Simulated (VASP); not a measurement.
# AgI in VASP: notebook, part 2 of 2

VASP 6.6.1.

**3. Single point, LDA (strain zz of +0.005)**

INCAR reads:

```
ALGO = Normal
EDIFF = 1E-6
ENCUT = 520
GGA = CA
ISIF = 2
ISMEAR = 0
LASPH = True
LCHARG = False
LREAL = False
LWAVE = False
NBANDS = 16
NELM = 80
PREC = Accurate
SIGMA = 0.01
```

KPOINTS reads:

```
k-points
0
Gamma
  6 6 6
```

POSCAR reads:

```
AgI
1.0
    0.0000000000      3.1740117259      3.1898817845
    3.1740117259      0.0000000000      3.1898817845
    3.1740117259      3.1740117259      0.0000000000
Ag I
1 1
Direct
    0.0000000000      0.0000000000      0.0000000000
    0.7500000000      0.7500000000      0.7500000000
```

Potentials or basis: VASP PAW LDA potentials, release 64 (Ag, I).

Command:

```bash
$ cat potpaw_LDA.64/Ag/POTCAR potpaw_LDA.64/I/POTCAR > POTCAR
$ mpirun -np 1 vasp_std > vasp.out
```

OUTCAR:

```text
EDIFF = 1E-6
   ENCUT = 520
   GGA = CA
   ISIF = 2
   ISMEAR = 0
   LASPH = True
   LREAL = False
   NELM = 80
   PREC = Accurate

 ion  position               nearest neighbor table
   1  0.000  0.000  0.000-   2 2.75   2 2.75   2 2.75   2 2.75
   2  0.750  0.750  0.750-   1 2.75   1 2.75   1 2.75   1 2.75

  LATTYP: Found a body centered tetragonal cell.
 ALAT       =     4.4887304299
 C/A-ratio  =     1.4212846302

  Lattice vectors:

 A1 = (  -3.1740117259,   0.0000000000,   3.1898817845)
 A2 = (   3.1740117259,   0.0000000000,   3.1898817845)
 A3 = (   0.0000000000,   3.1740117259,  -3.1898817845)

Analysis of symmetry for initial positions (statically):
=====================================================================
 Subroutine PRICEL returns:
 Original cell was already a primitive cell.

 Routine SETGRP: Setting up the symmetry group for a
 body centered tetragonal supercell.

 Subroutine GETGRP returns: Found  8 space group operations
 (whereof  8 operations were pure point group operations)
 out of a pool of 16 trial point group operations.

The static configuration has the point symmetry D_2d.

Analysis of symmetry for dynamics (positions and initial velocities):
=====================================================================
 Subroutine PRICEL returns:
 Original cell was already a primitive cell.

 Routine SETGRP: Setting up the symmetry group for a
 body centered tetragonal supercell.

 Subroutine GETGRP returns: Found  8 space group operations
 (whereof  8 operations were pure point group operations)
 out of a pool of 16 trial point group operations.

The dynamic configuration has the point symmetry D_2d.

 Subroutine INISYM returns: Found  8 space group operations
 (whereof  8 operations are pure point group operations),
 and found     1 'primitive' translations

----------------------------------------------------------------------------------------

                                     Primitive cell

  volume of cell :      64.2720

  direct lattice vectors                    reciprocal lattice vectors
     0.000000000  3.174011726  3.189881784    -0.157529349  0.157529349  0.156745621
     3.174011726  0.000000000  3.189881784     0.157529349 -0.157529349  0.156745621
     3.174011726  3.174011726  0.000000000     0.157529349  0.157529349 -0.156745621

  length of vectors
     4.499966248  4.499966248  4.488730430     0.272397102  0.272397102  0.272397102

  position of ions in fractional coordinates (direct lattice)
     0.000000000  0.000000000  0.000000000
     0.750000000  0.750000000  0.750000000

  ion indices of the primitive-cell ions
   primitive index   ion index
                 1           1
                 2           2

----------------------------------------------------------------------------------------

 KPOINTS: k-points

Automatic generation of k-mesh.
 Grid dimensions read from file:
 generate k-points for:    6    6    6

 Generating k-lattice:

  Cartesian coordinates                     Fractional coordinates (reciprocal lattice)
    -0.026254891  0.026254891  0.026124270     0.166666667  0.000000000  0.000000000
     0.026254891 -0.026254891  0.026124270     0.000000000  0.166666667  0.000000000
     0.026254891  0.026254891 -0.026124270    -0.000000000 -0.000000000  0.166666667

  Length of vectors
     0.045399517  0.045399517  0.045399517

  Shift w.r.t. Gamma in fractional coordinates (k-lattice)
     0.000000000  0.000000000  0.000000000

 Subroutine IBZKPT returns following result:
 ===========================================

 Found     30 irreducible k-points:

 Following reciprocal coordinates:
            Coordinates               Weight
  0.000000  0.000000  0.000000      1.000000
  0.166667  0.000000  0.000000      8.000000
  0.333333  0.000000  0.000000      8.000000
  0.500000 -0.000000  0.000000      4.000000
  0.166667  0.166667  0.000000      2.000000
  0.333333  0.166667  0.000000      8.000000
[... 16 lines left out ...]
  0.333333  0.000000  0.333333      4.000000
  0.500000  0.000000  0.333333     16.000000
 [... further k-points ...]
   k-points           NKPTS =     30   k-points in BZ     NKDIM =     30   number of bands    NBANDS=     16
   number of dos      NEDOS =    301   number of ions     NIONS =      2
   total plane-waves  NPLWV =  46656
   dimension x,y,z NGX =    36 NGY =   36 NGZ =   36
   dimension x,y,z NGXF=    72 NGYF=   72 NGZF=   72
   ions per type =               1   1
   NGX,Y,Z   is equivalent  to a cutoff of  13.30, 13.30, 13.33 a.u.
   NGXF,Y,Z  is equivalent  to a cutoff of  26.60, 26.60, 26.67 a.u.
 SYSTEM =  unknown system
   PREC   = accura    normal or accurate (medium, high low for compatibility)
   ISTART =      0    job   : 0-new  1-cont  2-samecut
   ICHARG =      2    charge: 1-file 2-atom 10-const
   ISPIN  =      1    spin polarized calculation?
   LNONCOLLINEAR =      F non collinear calculations
   LSORBIT =      F    spin-orbit coupling
   LASPH  =      T    aspherical Exc in radial PAW
   ENCUT  =  520.0 eV  38.22 Ry    6.18 a.u.   8.37  8.37  8.35*2*pi/ulx,y,z
   NELM   =     80;   NELMIN=  2; NELMDL= -5     # of ELM steps
   EDIFF  = 0.1E-05   stopping-criterion for ELM
   LREAL  =      F    real-space projection
   EDIFFG = 0.1E-04   stopping-criterion for IOM
   NSW    =      0    number of steps for IOM
   IBRION =     -1    ionic relax: 0-MD 1-quasi-New 2-CG
   NFREE  =      0    steps in history (QN), initial steepest desc. (CG)
   ISIF   =      2    stress and relaxation
   ISYM   =      2    0-nonsym 1-usesym 2-fastsym
   POTIM  = 0.5000    time-step for ionic-motion
   TEBEG  =    0.0;   TEEND  =   0.0 temperature during run
   PSTRESS=    0.0 pullay stress
   NELECT =      18.0000    total number of electrons
   NUPDOWN=      -1.0000    fix difference up-down
   EMIN   =  10.00;   EMAX   =-10.00  energy-range for DOS
   EFERMI =   0.00;   METHOD = LEGACY
   ISMEAR =     0;   SIGMA  =   0.01  broadening in eV -4-tet -1-fermi 0-gaus
   EFERMI_NEDOS =   21; number of points for ismear=-14 and -15
   IALGO  =     38    algorithm
   IMIX   =      4    mixing-type and parameters
     AMIX     =   0.40;   BMIX     =  1.00
     AMIX_MAG =   1.60;   BMIX_MAG =  1.00
  volume/ion in A,a.u.               =      32.14       216.86
  Fermi-wavevector in a.u.,A,eV,Ry     =   1.071088  2.024063 15.609003  1.147229
  Thomas-Fermi vector in A             =   2.206818
   LORBIT       =      0    0 simple, 1 ext, 2 COOP (PROOUT), +10 PAW based schemes
   GGA     = CA    functional components
   LHFCALC =     F    Hartree Fock is set to
   AEXX    =    0.0000 exact exchange contribution
   IVDW    =     0    specifies the selected vdW correction
   LEPSILON=     F    determine dielectric tensor
   LRPA    =     F    only Hartree local field effects (RPA)
 non-spin polarized calculation
 Gauss-broadening in eV      SIGMA  =   0.01
  energy-cutoff  :      520.00
  volume of cell :       64.27
 maximum number of plane-waves:      1775
 NGX is ok and might be reduce to    36
   NGX = 17   NGY = 17   NGZ = 17

 number of electron      18.0000002 magnetization

 Free energy of the ion-electron system (eV)
  ---------------------------------------------------
  ext. energy  EPLUGINS =         0.00000000
  ---------------------------------------------------
  free energy    TOTEN  =        -6.12148246 eV

  energy without entropy =       -6.12148246  energy(sigma->0) =       -6.12148246

 E-fermi :   3.7038     XC(G=0):  -9.1382

 val. band max:        3.6578347723   @ k =   0.0000   0.0000   0.0000
 cond. band min:       4.7457321167   @ k =   0.0000   0.0000   0.0000
 fundamental gap:      1.0878973443
 Fermi energy:         3.7038310114

 k-point     1 :       0.0000    0.0000    0.0000
  band No.  band energies     occupation
      1      -9.5741      2.00000
      2      -1.0092      2.00000
      3      -1.0062      2.00000
      4      -1.0062      2.00000
      5       0.2318      2.00000
      6       0.2370      2.00000
[... 8 lines left out ...]
     15      13.7398      0.00000
     16      13.8026      0.00000
[... 419 lines left out ...]
 k-point    24 :       0.5000    0.0000    0.3333
  band No.  band energies     occupation
      1      -9.1367      2.00000
      2      -1.2308      2.00000
      3      -0.5650      2.00000
      4      -0.5254      2.00000
      5       0.2973      2.00000
      6       0.3039      2.00000
[... 8 lines left out ...]
     15      14.7824      0.00000
     16      15.7506      0.00000

 [... further k-points ...]
[... 5 lines left out ...]
  --------------------------------------------------------------------------------------
  -------------------------------------------------------------------------------------
  Total       -0.0686514     -0.0686514     -0.0843368      0.0000000      0.0000000      0.0000000
  in kB       -1.7113487     -1.7113487     -2.1023540      0.0000000      0.0000000      0.0000000
  external PRESSURE =      -1.8416838 kB  Pullay stress =       0.0000000 kB

 VOLUME and BASIS-vectors are now :
 -----------------------------------------------------------------------------
  energy-cutoff  :      520.00
  volume of cell :       64.27
      direct lattice vectors                 reciprocal lattice vectors
     0.000000000  3.174011726  3.189881784    -0.157529349  0.157529349  0.156745621
     3.174011726  0.000000000  3.189881784     0.157529349 -0.157529349  0.156745621
     3.174011726  3.174011726  0.000000000     0.157529349  0.157529349 -0.156745621

 POSITION                                       TOTAL-FORCE (eV/Angst)
 -----------------------------------------------------------------------------------
      0.00000      0.00000      0.00000         0.000000      0.000000      0.000000
      4.76102      4.76102      4.78482        -0.000000     -0.000000     -0.000000
 -----------------------------------------------------------------------------------
    total drift:                               -0.000000     -0.000000      0.000000

  FREE ENERGIE OF THE ION-ELECTRON SYSTEM (eV)
  ---------------------------------------------------
  free  energy   TOTEN  =        -6.1214824628 eV

  energy  without entropy=       -6.1214824628  energy(sigma->0) =       -6.12148246
```

stdout:

```text
POSCAR found type information on POSCAR AgI
 POSCAR found :  2 types and       2 ions
 scaLAPACK will be used
 LDA part: xc-table for (Slater(with rela. corr.)+CA(PZ))
 , standard interpolation
 POSCAR, INCAR and KPOINTS ok, starting setup
 FFT: planning ... GRIDC
 FFT: planning ... GRID_SOFT
 FFT: planning ... GRID
 WAVECAR not read
 entering main loop
```

Wall time 54 s (1 thread of AMD EPYC 7R13, shared host); peak memory 0.15 GiB.

Results:

```
Free energy            : -6.1215 eV
Pressure               : -0.2 GPa
Band gap on the k mesh : 1.09 eV, direct
```

Levels at points of the mesh, in eV from the valence-band top:
```tsv
k point	band 7	band 8	band 9	band 10	band 11	band 12
(0.00, 0.00, 0.00)	-0.01	0.00	0.00	1.09	5.51	5.52
(0.50, 0.00, 0.00)	-3.25	-0.84	-0.83	2.53	6.02	6.05
(0.50, 0.50, 0.00)	-2.93	-2.03	-2.03	3.25	3.69	8.45
(0.50, 0.00, 0.50)	-2.91	-2.05	-2.03	3.23	3.66	8.50
```

Caveat: the cell differs from its parent crystal (strain zz of +0.005); spin-orbit coupling is left out, which moves the levels of the heavy elements.
